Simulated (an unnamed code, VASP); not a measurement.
# I2O5 (P2_1/c) in two plane-wave programs

Aim: how closely do two programs agree when they are given the same cell, functional and k mesh? Of the first pair: The structure shown is the start of the unnamed-code relaxation below; VASP solves that cell, so the two are compared at the walk's first step.

Method: plane waves, with VASP 6.6.1 beside it; LDA, in the unnamed code.

## (1) The starting structure

Symmetry: P2_1/c, No. 14, monoclinic system. Conventional cell: a = 10.956 Å, b = 5.029 Å, c = 8.169 Å, α = 90.00°, β = 107.31°, γ = 90.00°. Nearest to I lie 4 O at 1.78 to 2.19 Å. Nearest to I lie 3 O at 1.78 to 1.91 Å. Nearest to O lie 2 I at 1.91 to 1.97 Å. O has 1 I at 1.78 Å nearest. O has 1 I at 1.82 Å nearest. Nearest to O lie 1 I at 1.78 Å. Farther neighbours and most contacts between anions are not listed.

## (2) the unnamed code: relaxation, LDA

The unnamed code runs on its default PAW (the set named soft_2) files.

The two programs are compared at the cell with which this relaxation starts, whose forces are those of its first step.

File input.yaml:

```yaml
crystal:
  lattice:
    - [10.9561234, 0.0, 0.0]
    - [0.0, 5.0292533, 0.0]
    - [-2.4307222, 0.0, 7.7985119]
  atoms:
    - { symbol: I, position: [0.37388327, 0.82624394, 0.65731643] }
    - { symbol: I, position: [0.62611673, 0.32624394, 0.84268357] }
    - { symbol: I, position: [0.62611673, 0.17375606, 0.34268357] }
    - { symbol: I, position: [0.37388327, 0.67375606, 0.15731643] }
    - { symbol: I, position: [0.12595087, 0.37687487, 0.71582758] }
    - { symbol: I, position: [0.87404913, 0.87687487, 0.78417242] }
    - { symbol: I, position: [0.87404913, 0.62312513, 0.28417242] }
    - { symbol: I, position: [0.12595087, 0.12312513, 0.21582758] }
    - { symbol: O, position: [0.24980375, 0.53324475, 0.62291732] }
    - { symbol: O, position: [0.75019625, 0.03324475, 0.87708268] }
    - { symbol: O, position: [0.75019625, 0.46675525, 0.37708268] }
    - { symbol: O, position: [0.24980375, 0.96675525, 0.12291732] }
    - { symbol: O, position: [0.30957244, 0.01106, 0.79768543] }
    - { symbol: O, position: [0.69042756, 0.51106, 0.70231457] }
    - { symbol: O, position: [0.69042756, 0.98894, 0.20231457] }
    - { symbol: O, position: [0.30957244, 0.48894, 0.29768543] }
    - { symbol: O, position: [0.01366035, 0.84718534, 0.1550926] }
    - { symbol: O, position: [0.98633965, 0.34718534, 0.3449074] }
    - { symbol: O, position: [0.98633965, 0.15281466, 0.8449074] }
    - { symbol: O, position: [0.01366035, 0.65281466, 0.6550926] }
    - { symbol: O, position: [0.19551873, 0.03809453, 0.43601244] }
    - { symbol: O, position: [0.80448127, 0.53809453, 0.06398756] }
    - { symbol: O, position: [0.80448127, 0.96190547, 0.56398756] }
    - { symbol: O, position: [0.19551873, 0.46190547, 0.93601244] }
    - { symbol: O, position: [0.49100841, 0.85095344, 0.33545666] }
    - { symbol: O, position: [0.50899159, 0.35095344, 0.16454334] }
    - { symbol: O, position: [0.50899159, 0.14904656, 0.66454334] }
    - { symbol: O, position: [0.49100841, 0.64904656, 0.83545666] }
basis:
  ecutwfc: 420
  xc_grid: 2
hamiltonian:
  xc: lda
kpoints:
  mp_grid: { grid: [3, 5, 4] }
scf:
  occupations: { method: fermi_dirac, width: 0.01 }
  max_iter: 150
output:
  forces: true
  stress: true
relax:
  f_tol: 0.01
  max_steps: 60
  cell: {}
checkpoint:
  write: "../lda.run"
  compress: false
  write_wavefunctions: false
  write_every: 100000
```

On the command line:

```bash
$ dft run input.yaml --threads 4 --pin off --max-ram 5652MiB --backend cpu --events-out ev --progress --plain --runs-dir out
```

Numbers of over 12 decimals in the logs are rounded to 6 here.

Log:

```text
Engine: dft, aarch64-unknown-linux-gnu
Pseudopotentials: kind: paw
Pseudopotential: I, paw, valence charge 17, recommended cutoff 420 eV (normal), I.paw
Pseudopotential: O, paw, valence charge 6, recommended cutoff 420 eV (normal), O.paw
Functional definition: SPW92
  exchange = slater_x
  correlation = pw_c
Crystal: 28 atoms, lattice volume = 429.707 Å³
Basis set: ecut = 420 eV, 8391 PW (Γ), exchange–correlation on 150×72×120 points (8 copies of the dense FFT grid, shifted against one another)
Bands: 156, of which v1, the nominal top of the filled ones, is band 128 counted from 1 (127 counted from 0)
Symmetry: 4 space group operations
Space group: P21/c (ITA 14), of the structure as read, at distance tolerance 7.5e-5 Å
k-points: 21 of 60
Non-local potential: I, projectors of the file, l = 0: 2, l = 1: 2, l = 2: 2, l = 3: 2
Non-local potential: O, projectors of the file, l = 0: 2, l = 1: 2, l = 2: 1
PAW form: soft (Blöchl's): semilocal exchange-correlation on the pseudo side does not see the compensation charge
PAW frozen core: I, regenerated for the run's functional, and the local potential with it (the file was generated under x = pbe(κ = 0.804, μ = 0.219515), c = pbe(β = 0.066725))
PAW frozen core: O, regenerated for the run's functional, and the local potential with it (the file was generated under x = pbe(κ = 0.804, μ = 0.219515), c = pbe(β = 0.066725))
PAW one-centre angular grid: I, 590 points (default); XC on 64 Gauss nodes
PAW one-centre angular grid: O, 110 points (default); XC on 64 Gauss nodes
Initial density: superposition of atomic densities (neutral atoms: chi_scale 0, normalization atom), corrected by the library's trained network
Initial wavefunctions: pseudopotential atomic-orbital guess
Functional: x = slater, c = lda
SCF iter   1: F=—  HF=-69909.119714 eV  |F-HF|=—  |Δ(HF+E_count)|=         —  Δρ=1.40e-2  dr2=7.54e-1  ethr=1.77e-3  ⟨swp⟩=6.7  Hψ=15504  notcnv=0  defer=210
preconditioner: auto → Resta (q_TF=auto, 2.503 Å⁻¹)  ε∞=4.5  [insulator: Δε(μ)=2.687 eV  Ē_g=12.752 eV  σ=0.010 eV  W_gap=1.00  n_scr=104 (ndim 8)  ℏωp=23.8 eV  f_vac=0.130  D(μ)=0.00/eV (n_scr^D=0)  ε∞_Penn≈4.5]
SCF iter   2: F=—  HF=-69908.933945 eV  |F-HF|=—  |Δ(HF+E_count)|=   1.86e-1  Δρ=4.12e-3  dr2=4.20e-2  ethr=2.94e-4  ⟨swp⟩=3.0  Hψ=5100  notcnv=0  defer=430
SCF iter   3: F=—  HF=-69908.925152 eV  |F-HF|=—  |Δ(HF+E_count)|=   8.79e-3  Δρ=1.96e-3  dr2=1.42e-2  ethr=1.64e-5  ⟨swp⟩=3.0  Hψ=4464  notcnv=0  defer=430
SCF iter   4: F=—  HF=-69908.924092 eV  |F-HF|=—  |Δ(HF+E_count)|=   1.06e-3  Δρ=1.58e-3  dr2=9.82e-3  ethr=5.56e-6  ⟨swp⟩=2.0  Hψ=4294  notcnv=0  defer=430
SCF iter   5: F=—  HF=-69908.922019 eV  |F-HF|=—  |Δ(HF+E_count)|=   2.07e-3  Δρ=3.11e-4  dr2=6.39e-4  ethr=3.84e-6  ⟨swp⟩=2.0  Hψ=4264  notcnv=0  defer=430
SCF iter   6: F=—  HF=-69908.921993 eV  |F-HF|=—  |Δ(HF+E_count)|=   2.58e-5  Δρ=1.25e-4  dr2=8.34e-5  ethr=2.50e-7  ⟨swp⟩=2.0  Hψ=4341  notcnv=0  defer=430
SCF iter   7: F=—  HF=-69908.922390 eV  |F-HF|=—  |Δ(HF+E_count)|=   3.96e-4  Δρ=7.26e-5  dr2=2.19e-5  ethr=3.26e-8  ⟨swp⟩=2.0  Hψ=4751  notcnv=0  defer=430
SCF iter   8: F=—  HF=-69908.922390 eV  |F-HF|=—  |Δ(HF+E_count)|=   3.27e-7  Δρ=1.52e-5  dr2=1.26e-6  ethr=8.57e-9  ⟨swp⟩=2.0  Hψ=4070  notcnv=0  defer=430
SCF iter   9: F=—  HF=-69908.922391 eV  |F-HF|=—  |Δ(HF+E_count)|=   6.50e-7  Δρ=1.15e-5  dr2=5.65e-7  ethr=4.94e-10  ⟨swp⟩=2.0  Hψ=4518  notcnv=0  defer=430
SCF iter  10: F=-69908.922391 eV  HF=-69908.922391 eV  |F-HF|=7.54e-9  |Δ(HF+E_count)|=   3.43e-8  Δρ=3.31e-6  dr2=5.08e-8  ethr=3.91e-11  ⟨swp⟩=3.0  Hψ=12023  notcnv=0
SCF 1 converged in 10 iterations: F = -69908.922391 eV  dr2 = 5.08e-8
  greatest PAW one-centre occupation: 1.000 electrons in one spin orbital (limit 2), on the I atom at site 3 (counted from 0), in its partial waves of l = 2
relax step   1: F+E_penalty+E_count = -69908.92239080 eV  Δ(F+E_penalty+E_count) = +0.000e0 eV  max|allowed force component| = 3.891e-1 eV/Å  Δτ_max = 0.0000 Å  P = -1.342 GPa  Ω = 429.707 Å³  (10 SCF iters, dr2 threshold 1.00e-7 eV, accepted)
[...]
relax step  23: F+E_penalty+E_count = -69909.42657214 eV  Δ(F+E_penalty+E_count) = +9.423e-4 eV  max|allowed force component| = 3.982e-3 eV/Å  Δτ_max = 0.0009 Å  P = +0.001 GPa  Ω = 388.251 Å³  energy of the carried Pulay correction = +3.320e-3 eV  (6 SCF iters, dr2 threshold 9.99e-9 eV, accepted)
[...]
relax step  24: F+E_penalty+E_count = -69909.42334827 eV  Δ(F+E_penalty+E_count) = +3.224e-3 eV  max|allowed force component| = 4.011e-3 eV/Å  Δτ_max = 0.0000 Å  P = -0.003 GPa  Ω = 388.251 Å³  stress off target by 1.22e-2 GPa  SCF on the basis re-selected at this cell (its energy is not comparable with the rows above)  (5 SCF iters)
basis re-selected at this cell: Δ(F+E_penalty+E_count) = +3.224e-3 eV, ΔP = -0.004 GPa vs the last step (what re-selecting the basis moved, of the pressure what is left beyond the Pulay correction that the steps carried, after the strain that the cell walked since its last selection, with what the two solves' SCF thresholds leave and, on support functions, any second-order correction that the steps lacked; it is no m [...]
SCF converged after 5 iterations
Free energy (F): -69909.423348 eV
Harris-Foulkes:  -69909.423348 eV  (|F-HF|=5.82e-11)
Internal energy: -69909.423348 eV  (E = F + TS)
E sigma→0 (E₀):  -69909.423348 eV
Fermi energy:    8.691333 eV
--- Per-component energies (eV) ---
  E_band       = -3142.740620
  E_kinetic    = 5028.296109
  E_local      = -21818.594488  (includes V_loc(G=0)·N_el)
  E_nonlocal   = 299.658203
  E_hartree    = 10146.844830
  E_xc         = -2473.125986
  E_vxc        = -2899.868935  (∫ρ·V_xc dr)
  E_paw        = -40195.853811  (= ΣΔE_a)
  E_vpaw       = -4045.970401  (= ΣTr[D̂ρ^β])
  E_aug_tail   = 0.050002  (compensation charges beyond the density's cutoff)
  E_ewald      = -20904.886357
  E_core_change = 8.188150  (= ΣΔE_core)
  E_smearing   = -0.000000  (= −TS)
  E_closure    = 0.000000  (closes the sum)
  Σ components = -69909.423348   (vs F -69909.423348, Δ=0.00e0)
--- Forces (eV/Å), atoms counted from 1 ---
  atom   1  I      0.00169204    -0.00050143     0.00041475
  atom   2  I     -0.00169204    -0.00050143    -0.00041475
  atom   3  I     -0.00169204     0.00050143    -0.00041475
  atom   4  I      0.00169204     0.00050143     0.00041475
  atom   5  I     -0.00401131     0.00329208    -0.00296641
  atom   6  I      0.00401131     0.00329208     0.00296641
  atom   7  I      0.00401131    -0.00329208     0.00296641
  atom   8  I     -0.00401131    -0.00329208    -0.00296641
  atom   9  O     -0.00041721    -0.00083690    -0.00051404
  atom  10  O      0.00041721    -0.00083690     0.00051404
  atom  11  O      0.00041721     0.00083690     0.00051404
  atom  12  O     -0.00041721     0.00083690    -0.00051404
  atom  13  O     -0.00081260     0.00037165     0.00080886
  atom  14  O      0.00081260     0.00037165    -0.00080886
  atom  15  O      0.00081260    -0.00037165    -0.00080886
  atom  16  O     -0.00081260    -0.00037165     0.00080886
  atom  17  O      0.00031990     0.00051324     0.00082311
  atom  18  O     -0.00031990     0.00051324    -0.00082311
  atom  19  O     -0.00031990    -0.00051324    -0.00082311
  atom  20  O      0.00031990    -0.00051324     0.00082311
  atom  21  O      0.00068947    -0.00001940     0.00073682
  atom  22  O     -0.00068947    -0.00001940    -0.00073682
  atom  23  O     -0.00068947     0.00001940    -0.00073682
  atom  24  O      0.00068947     0.00001940     0.00073682
  atom  25  O     -0.00012977    -0.00021670    -0.00067984
  atom  26  O      0.00012977    -0.00021670     0.00067984
  atom  27  O      0.00012977     0.00021670     0.00067984
  atom  28  O     -0.00012977     0.00021670    -0.00067984
  max |Σ_I F_I| component: 4.34e-19 eV/Å
--- Stress (GPa, compression-positive) ---
        0.000616      -0.000000      -0.007459
       -0.000000      -0.001090       0.000000
       -0.007459       0.000000      -0.007848
  P = ⅓ Tr σ = -0.0028 GPa (-0.028 kbar)
--- Relaxed structure (21 steps of the walk, 16 accepted, 3 SCFs on fresh bases) ---
  F+E_penalty+E_count = -69909.42334827 eV   max|allowed force component| = 4.011e-3 eV/Å   (the final SCF, on the basis selected at the relaxed cell)
  cell:  # Å, volume = 388.2511 Å³
    - [10.687122, 0, -0.077022]
    - [0, 4.927519, 0]
    - [-2.425866, 0, 7.390133]
  atoms:
    - { symbol: I, position: [0.373824, 0.843730, 0.642608] }
    - { symbol: I, position: [0.626176, 0.343730, 0.857392] }
    - { symbol: I, position: [0.626176, 0.156270, 0.357392] }
    - { symbol: I, position: [0.373824, 0.656270, 0.142608] }
    - { symbol: I, position: [0.124873, 0.360886, 0.702393] }
    - { symbol: I, position: [0.875127, 0.860886, 0.797607] }
    - { symbol: I, position: [0.875127, 0.639114, 0.297607] }
    - { symbol: I, position: [0.124873, 0.139114, 0.202393] }
    - { symbol: O, position: [0.250059, 0.530257, 0.613997] }
    - { symbol: O, position: [0.749941, 0.030257, 0.886003] }
    - { symbol: O, position: [0.749941, 0.469743, 0.386003] }
    - { symbol: O, position: [0.250059, 0.969743, 0.113997] }
    - { symbol: O, position: [0.308301, 0.017390, 0.797921] }
    - { symbol: O, position: [0.691699, 0.517390, 0.702079] }
    - { symbol: O, position: [0.691699, 0.982610, 0.202079] }
    - { symbol: O, position: [0.308301, 0.482610, 0.297921] }
    - { symbol: O, position: [0.0090856, 0.847593, 0.147453] }
    - { symbol: O, position: [0.990914, 0.347593, 0.352547] }
    - { symbol: O, position: [0.990914, 0.152407, 0.852547] }
    - { symbol: O, position: [0.0090856, 0.652407, 0.647453] }
    - { symbol: O, position: [0.196645, 0.042438, 0.439880] }
    - { symbol: O, position: [0.803355, 0.542438, 0.060120] }
    - { symbol: O, position: [0.803355, 0.957562, 0.560120] }
    - { symbol: O, position: [0.196645, 0.457562, 0.939880] }
    - { symbol: O, position: [0.496974, 0.835613, 0.345122] }
    - { symbol: O, position: [0.503026, 0.335613, 0.154878] }
    - { symbol: O, position: [0.503026, 0.164387, 0.654878] }
    - { symbol: O, position: [0.496974, 0.664387, 0.845122] }
```

It took 9.8 min on 4 threads of Arm Neoverse V2, shared host.

The column dr2 measures how far the density is from self-consistency, as an energy; F and HF (Harris–Foulkes) agree once it is small.

(Continued in part 2 of 3.)

[Lines on the potential files, build, host, timing and source positions are cut from VASP's logs without a mark.]

[Logs are printed without paths, hosts, clocks, repeated set-up lines and the standing remarks that a program may print on its own settings, such as how far it seeks lower states.]

[Hosts, paths, dates, database ids (printed as entryN), source tags and the programs' standing remarks are cut or masked in the printed files.]

[VASP runs that did not converge can be left out without a line of their own.]
